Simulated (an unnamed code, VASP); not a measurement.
# AlCo: VASP beside the unnamed code, part 2 of 2

One calculation is typed for both programs; each brings its own data sets. How far apart do they land? The cell is taken from a series of runs on this material, whose earlier steps may have relaxed, scaled, displaced or heated it; both programs get it as it stands.

VASP 6.6.1 and the unnamed code.

So far: The starting structure; the unnamed code: zone-centre phonons, LDA.

**3. VASP: zone-centre phonons, LDA**

Level of this step: LDA, no spin polarisation; plane waves and PAW (Al, Co) (VASP).

The same cell, functional (in two slightly different forms), mesh and smearing now go to VASP, with its own data sets.

Lines of VASP's logs that name or quote its potential files are left out.

Input file INCAR:

```
SYSTEM = AlCo
PREC = Accurate
ENCUT = 600
EDIFF = 1E-08
NELM = 120
ISMEAR = 1
SIGMA = 0.2
LREAL = .FALSE.
ALGO = Normal
GGA = PW92
NBANDS = 12
LASPH = .TRUE.
LORBIT = 11
LWAVE = .FALSE.
LCHARG = .FALSE.
ISIF = 2
IBRION = 8
GGA_COMPAT = .FALSE.
KPAR = 2
```

Input file POSCAR:

```
AlCo
1.0
    2.8016990744      0.0000000000      0.0000000000
    0.0000000000      2.8016990744      0.0000000000
    0.0000000000      0.0000000000      2.7654008692
Al Co
1 1
Direct
    0.0000000000      0.0000000000      0.0000000000
    0.5000000000      0.5000000000      0.5000000000
```

Input file KPOINTS:

```
Automatic mesh
0
Gamma
16 16 16
0 0 0
```

PAW data sets: Al and Co (LDA family, release 64).

On the command line:

```sh
$ mpirun -np 2 vasp_std
```

Numbers of over 12 decimals in the logs are rounded to 6 here.

The program printed:

```text
[banner, memory and clock lines left out]
running    2 mpi-ranks, on    1 nodes
 distrk:  each k-point on    1 cores,    2 groups
 distr:  one band on    1 cores,    1 groups

 POSCAR found type information on POSCAR AlCo
 POSCAR found :  2 types and       2 ions
|                                                                             |
|               ----> ADVICE to this user running VASP <----                  |
|                                                                             |
|     You enforced a specific xc type in the INCAR file but a different       |
|     [... a line on the potential file left out ...]
|     I HOPE YOU KNOW WHAT YOU ARE DOING!                                     |
|                                                                             |

 LDA part: xc-table for (Slater(with rela. corr.)+PW92), standard interpolation
 POSCAR, INCAR and KPOINTS ok, starting setup
 FFT: planning ... GRIDC
 FFT: planning ... GRID_SOFT
 FFT: planning ... GRID
 WAVECAR not read
 entering main loop
       N       E                     dE             d eps       ncg     rms          rms(c)
DAV:   1     0.400771554230E+02    0.40077E+02   -0.59776E+03  9808   0.122E+03
DAV:   2    -0.134648044219E+02   -0.53542E+02   -0.49275E+02  9968   0.195E+02
DAV:   3    -0.153199267361E+02   -0.18551E+01   -0.18362E+01 11648   0.429E+01
DAV:   4    -0.153468822971E+02   -0.26956E-01   -0.26945E-01 10904   0.459E+00
DAV:   5    -0.153476751730E+02   -0.79288E-03   -0.79285E-03 11900   0.873E-01    0.128E+01
DAV:   6    -0.175247413494E+02   -0.21771E+01   -0.54737E+01 10860   0.104E+02    0.162E+01
DAV:   7    -0.137557328498E+02    0.37690E+01   -0.25810E+01 10896   0.669E+01    0.201E+00
DAV:   8    -0.137133227604E+02    0.42410E-01   -0.18491E-01 10688   0.354E+00    0.111E+00
DAV:   9    -0.136991205028E+02    0.14202E-01   -0.20024E-02 13384   0.181E+00    0.291E-01
DAV:  10    -0.136986322490E+02    0.48825E-03   -0.38378E-04 11092   0.162E-01    0.137E-01
DAV:  11    -0.136986167958E+02    0.15453E-04   -0.14249E-05 12632   0.317E-02    0.897E-03
DAV:  12    -0.136986158008E+02    0.99500E-06   -0.14177E-06 12220   0.120E-02    0.663E-03
DAV:  13    -0.136986157583E+02    0.42449E-07   -0.13201E-07 11140   0.312E-03    0.142E-03
DAV:  14    -0.136986157560E+02    0.23805E-08   -0.48773E-09  6648   0.929E-04
   1 F= -.13698616E+02 E0= -.13699051E+02  d E =0.130456E-02
 Linear response reoptimize wavefunctions to high precision
DAV:   1    -0.136986157558E+02    0.15280E-09   -0.11163E-09  7572   0.293E-04
DAV:   2    -0.136986157558E+02    0.39790E-11   -0.14086E-10  5572   0.151E-04
 Linear response DOF=           4
 Linear response progress:
  Degree of freedom:   1/  4
       N       E                     dE             d eps       ncg     rms          rms(c)
RMM:   1    -0.617067470465E-02   -0.61707E-02    0.15843E-03 38567   0.660E-01
RMM:   2    -0.584353202801E-02    0.32714E-03   -0.43249E-05 25536   0.237E-01    0.633E-02
RMM:   3    -0.582124811476E-02    0.22284E-04   -0.12958E-04 28297   0.898E-02    0.306E-02
RMM:   4    -0.589475926209E-02   -0.73511E-04   -0.49731E-05 28244   0.528E-02    0.594E-03
RMM:   5    -0.590014344114E-02   -0.53842E-05   -0.37690E-06 29112   0.132E-02    0.225E-03
RMM:   6    -0.590094860660E-02   -0.80517E-06   -0.17909E-07 26952   0.411E-03    0.124E-03
RMM:   7    -0.590105724023E-02   -0.10863E-06   -0.32564E-08 26263   0.231E-03    0.570E-04
RMM:   8    -0.590117676571E-02   -0.11953E-06   -0.83417E-09 31012   0.677E-04    0.291E-04
RMM:   9    -0.590131081761E-02   -0.13405E-06   -0.81917E-10 31686   0.190E-04    0.121E-05
RMM:  10    -0.590129547595E-02    0.15342E-07   -0.68027E-11 31229   0.468E-05    0.208E-05
RMM:  11    -0.590129744860E-02   -0.19727E-08   -0.21101E-11 31143   0.148E-05    0.305E-06
 first order change of Fermi-energy   0.77373E-04
 force on displaced ion       1 direction 1 :  -8.356   0.000   0.000
 Linear response progress:
  Degree of freedom:   2/  4
       N       E                     dE             d eps       ncg     rms          rms(c)
RMM:   1    -0.591490310745E-02   -0.59149E-02    0.72562E-04 21214   0.636E-01
RMM:   2    -0.560778202026E-02    0.30712E-03   -0.65067E-05 14337   0.223E-01    0.606E-02
RMM:   3    -0.559086330005E-02    0.16919E-04   -0.11073E-04 15692   0.833E-02    0.299E-02
RMM:   4    -0.566234831919E-02   -0.71485E-04   -0.46108E-05 15672   0.505E-02    0.572E-03
RMM:   5    -0.566715159678E-02   -0.48033E-05   -0.34776E-06 16081   0.126E-02    0.217E-03
RMM:   6    -0.566818597523E-02   -0.10344E-05   -0.17805E-07 15780   0.315E-03    0.863E-04
RMM:   7    -0.566826750191E-02   -0.81527E-07   -0.69146E-09 14835   0.159E-03    0.546E-04
RMM:   8    -0.566841565586E-02   -0.14815E-06   -0.14484E-09 17297   0.485E-04    0.274E-04
RMM:   9    -0.566855211893E-02   -0.13646E-06   -0.16316E-10 17134   0.145E-04    0.110E-05
RMM:  10    -0.566853615666E-02    0.15962E-07   -0.25601E-10 17357   0.445E-05    0.163E-05
RMM:  11    -0.566853853898E-02   -0.23823E-08   -0.70595E-11 17314   0.124E-05    0.647E-07
 first order change of Fermi-energy   0.87038E-04
 force on displaced ion       1 direction 3 :   0.000  -0.000  -8.322
 Linear response progress:
  Degree of freedom:   3/  4
       N       E                     dE             d eps       ncg     rms          rms(c)
RMM:   1    -0.169760621476E+00   -0.16976E+00   -0.10512E-01 25993   0.262E+00
RMM:   2    -0.169457921536E+00    0.30270E-03   -0.28645E-03 26205   0.562E-01    0.164E-01
RMM:   3    -0.169408704301E+00    0.49217E-04   -0.20188E-04 27655   0.117E-01    0.979E-02
RMM:   4    -0.169773919000E+00   -0.36521E-03   -0.18878E-04 29391   0.102E-01    0.709E-03
RMM:   5    -0.169749403091E+00    0.24516E-04   -0.54579E-06 30193   0.232E-02    0.483E-03
RMM:   6    -0.169741253712E+00    0.81494E-05   -0.40261E-07 27171   0.753E-03    0.358E-03
RMM:   7    -0.169720669267E+00    0.20584E-04   -0.90551E-08 26877   0.391E-03    0.282E-04
RMM:   8    -0.169718134903E+00    0.25344E-05   -0.17987E-08 31903   0.107E-03    0.938E-05
RMM:   9    -0.169717737053E+00    0.39785E-06   -0.18964E-09 31433   0.294E-04    0.280E-05
RMM:  10    -0.169717752914E+00   -0.15861E-07   -0.25117E-10 33214   0.817E-05    0.143E-05
RMM:  11    -0.169717776453E+00   -0.23539E-07   -0.17177E-10 30840   0.272E-05    0.182E-06
RMM:  12    -0.169717760770E+00    0.15683E-07   -0.19004E-10 32966   0.141E-05    0.818E-07
RMM:  13    -0.169717758999E+00    0.17710E-08   -0.19467E-10 28761   0.105E-05    0.191E-07
 first order change of Fermi-energy   0.12992E-02
 force on displaced ion       2 direction 1 :  -8.357   0.000   0.000
 Linear response progress:
  Degree of freedom:   4/  4
       N       E                     dE             d eps       ncg     rms          rms(c)
RMM:   1    -0.169254465711E+00   -0.16925E+00   -0.10420E-01 14468   0.262E+00
RMM:   2    -0.169081449217E+00    0.17302E-03   -0.28738E-03 14549   0.558E-01    0.165E-01
RMM:   3    -0.169006612195E+00    0.74837E-04   -0.19807E-04 15315   0.117E-01    0.987E-02
RMM:   4    -0.169353288400E+00   -0.34668E-03   -0.20578E-04 16291   0.107E-01    0.736E-03
RMM:   5    -0.169330282262E+00    0.23006E-04   -0.58570E-06 16545   0.257E-02    0.613E-03
RMM:   6    -0.169321148993E+00    0.91333E-05   -0.55087E-07 14685   0.909E-03    0.397E-03
RMM:   7    -0.169294088191E+00    0.27061E-04   -0.10311E-07 16024   0.348E-03    0.145E-04
RMM:   8    -0.169292814527E+00    0.12737E-05   -0.37750E-09 17594   0.713E-04    0.784E-05
RMM:   9    -0.169293231134E+00   -0.41661E-06   -0.19303E-09 17448   0.219E-04    0.270E-05
RMM:  10    -0.169293060781E+00    0.17035E-06   -0.54740E-10 17777   0.824E-05    0.696E-06
RMM:  11    -0.169293078544E+00   -0.17763E-07   -0.90998E-10 18021   0.337E-05    0.340E-06
RMM:  12    -0.169293071391E+00    0.71525E-08   -0.72915E-10 17638   0.165E-05    0.105E-06
 first order change of Fermi-energy   0.26448E-02
 force on displaced ion       2 direction 3 :  -0.000  -0.000  -8.324
 Linear response finished
```

OUTCAR, selected parts (step 3):

```text
ion  position               nearest neighbor table
   1  0.000  0.000  0.000-   2 2.42   2 2.42   2 2.42   2 2.42   2 2.42   2 2.42   2 2.42   2 2.42

  LATTYP: Found a simple tetragonal cell.
 ALAT       =     2.8016990744
 C/A-ratio  =     0.9870442170

 Subroutine GETGRP returns: Found 16 space group operations
 (whereof 16 operations were pure point group operations)

The static configuration has the point symmetry D_4h.

 Found    405 irreducible k-points:

   k-points           NKPTS =    405   k-points in BZ     NKDIM =    405   number of bands    NBANDS=     12

   dimension x,y,z NGX =    24 NGY =   24 NGZ =   24
   dimension x,y,z NGXF=    48 NGYF=   48 NGZF=   48

   ENCUT  =  600.0 eV  44.10 Ry    6.64 a.u.   5.60  5.60  5.52*2*pi/ulx,y,z

   NELECT =      12.0000    total number of electrons

 k-points in reciprocal lattice and weights: Automatic mesh
   0.00000000  0.00000000  0.00000000       0.000
   0.06250000  0.00000000  0.00000000       0.001
   0.12500000  0.00000000  0.00000000       0.001
   0.18750000  0.00000000  0.00000000       0.001
   0.25000000  0.00000000  0.00000000       0.001
   0.31250000  0.00000000  0.00000000       0.001
   0.37500000  0.00000000  0.00000000       0.001
   0.43750000  0.00000000  0.00000000       0.001
   0.50000000  0.00000000  0.00000000       0.000
[...]
0.50000000  0.43750000  0.50000000       0.001
   0.50000000  0.50000000  0.50000000       0.000

 average (electrostatic) potential at core
       1 -66.5765       2 -76.9127

  Total        0.0249056      0.0249056      0.3804477      0.0000000     -0.0000000      0.0000000
  in kB        1.8382561      1.8382561     28.0804745      0.0000000     -0.0000000      0.0000000
  external PRESSURE =      10.5856622 kB  Pullay stress =       0.0000000 kB

  energy-cutoff  :      600.00
  volume of cell :       21.71
      direct lattice vectors                 reciprocal lattice vectors
     2.801699074  0.000000000  0.000000000     0.356926270  0.000000000  0.000000000
     0.000000000  2.801699074  0.000000000     0.000000000  0.356926270  0.000000000
     0.000000000  0.000000000  2.765400869     0.000000000  0.000000000  0.361611226

 POSITION                                       TOTAL-FORCE (eV/Angst)
 -----------------------------------------------------------------------------------
      0.00000      0.00000      0.00000         0.000000      0.000000      0.000000
      1.40085      1.40085      1.38270         0.000000      0.000000      0.000000
 -----------------------------------------------------------------------------------
    total drift:                                0.000000     -0.000000     -0.000000

 Eigenvectors and eigenvalues of the dynamical matrix
 ----------------------------------------------------

   1 f  =   10.504701 THz    66.002980 2PiTHz  350.399094 cm-1    43.443931 meV
             X         Y         Z           dx          dy          dz
      0.000000  0.000000  0.000000    -0.000001   -0.828203    0.000000
      1.400850  1.400850  1.382700     0.000001    0.560428    0.000000

   2 f  =   10.504701 THz    66.002980 2PiTHz  350.399094 cm-1    43.443931 meV
             X         Y         Z           dx          dy          dz
      0.000000  0.000000  0.000000    -0.828203    0.000001   -0.000000
      1.400850  1.400850  1.382700     0.560428   -0.000001    0.000000

   3 f  =   10.483392 THz    65.869096 2PiTHz  349.688322 cm-1    43.355807 meV
             X         Y         Z           dx          dy          dz
      0.000000  0.000000  0.000000     0.000000   -0.000000   -0.828182
      1.400850  1.400850  1.382700    -0.000000    0.000000    0.560459

   4 f/i=    0.000374 THz     0.002347 2PiTHz    0.012459 cm-1     0.001545 meV
             X         Y         Z           dx          dy          dz
      0.000000  0.000000  0.000000    -0.057119    0.557510   -0.000000
      1.400850  1.400850  1.382700    -0.084411    0.823890    0.000000

   5 f/i=    0.000374 THz     0.002347 2PiTHz    0.012459 cm-1     0.001545 meV
             X         Y         Z           dx          dy          dz
      0.000000  0.000000  0.000000    -0.557510   -0.057119    0.000000
      1.400850  1.400850  1.382700    -0.823890   -0.084411    0.000000

   6 f/i=    0.000760 THz     0.004775 2PiTHz    0.025348 cm-1     0.003143 meV
             X         Y         Z           dx          dy          dz
      0.000000  0.000000  0.000000     0.000000   -0.000000   -0.560459
      1.400850  1.400850  1.382700    -0.000000    0.000000   -0.828182

 ELASTIC MODULI CONTR FROM IONIC RELAXATION (kBar)
 Direction    XX          YY          ZZ          XY          YZ          ZX
 --------------------------------------------------------------------------------
 XX           0.0000      0.0000      0.0000      0.0000      0.0000      0.0000
 YY           0.0000      0.0000      0.0000      0.0000      0.0000      0.0000
 ZZ           0.0000      0.0000      0.0000      0.0000      0.0000      0.0000
 XY           0.0000      0.0000      0.0000      0.0000      0.0000      0.0000
 YZ           0.0000      0.0000      0.0000      0.0000      0.0000      0.0000
 ZX           0.0000      0.0000      0.0000      0.0000      0.0000      0.0000
 --------------------------------------------------------------------------------
```

This run has no spin polarisation, so a moment on Co, if there is one, isn't seen.

**4. Comparison**

Known differences besides the potentials themselves: the data sets hold 20 valence electrons in the unnamed code (on its PAW soft_1 files) and 12 in VASP; the cutoff is 420 eV in the unnamed code and 600 eV in VASP; VASP's log shows a relativistic correction to its local exchange, the unnamed code's none. Total energies have different zeros and are not compared.

The two programs side by side:

```tsv
quantity	unnamed code	VASP	difference
optical mode 1 (cm⁻¹)	347.9	349.7	-0.51 %
optical mode 2 to 3 (cm⁻¹)	348.5	350.4	-0.54 %
```

Modes are paired by rising frequency, not by their patterns, so a pair may set unlike modes beside each other; they are those without the splitting of longitudinal modes.

**5. Summary of results**

```json
{
 "r.m.s. difference of the optical zone-centre modes, each program's sorted by frequency (zone-centre phonons, LDA)": "1.8 cm⁻¹",
 "difference in optical mode 2 to 3 (zone-centre phonons, LDA)": "-0.5 %"
}
```

The r.m.s. difference of the optical zone-centre modes, each program's sorted by frequency is 1.8 cm⁻¹ (zone-centre phonons, LDA). The data sets hold unlike numbers of valence electrons (20 in the unnamed code and 12 in VASP), so part of the differences may come from the potentials. Among the rows given in per cent, the largest difference of the zone-centre phonons, LDA pair is in optical mode 2 to 3, -0.5 %. How closely two codes agree says nothing of how well the functional describes the real material.

[Lines on the potential files, build, host, timing and source positions are cut from VASP's logs without a mark.]

[Logs are printed without paths, hosts, clocks, repeated set-up lines and the standing remarks that a program may print on its own settings, such as how far it seeks lower states.]

[Hosts, paths, dates, database ids (printed as entryN), source tags and the programs' standing remarks are cut or masked in the printed files.]

[VASP runs that did not converge can be left out without a line of their own.]
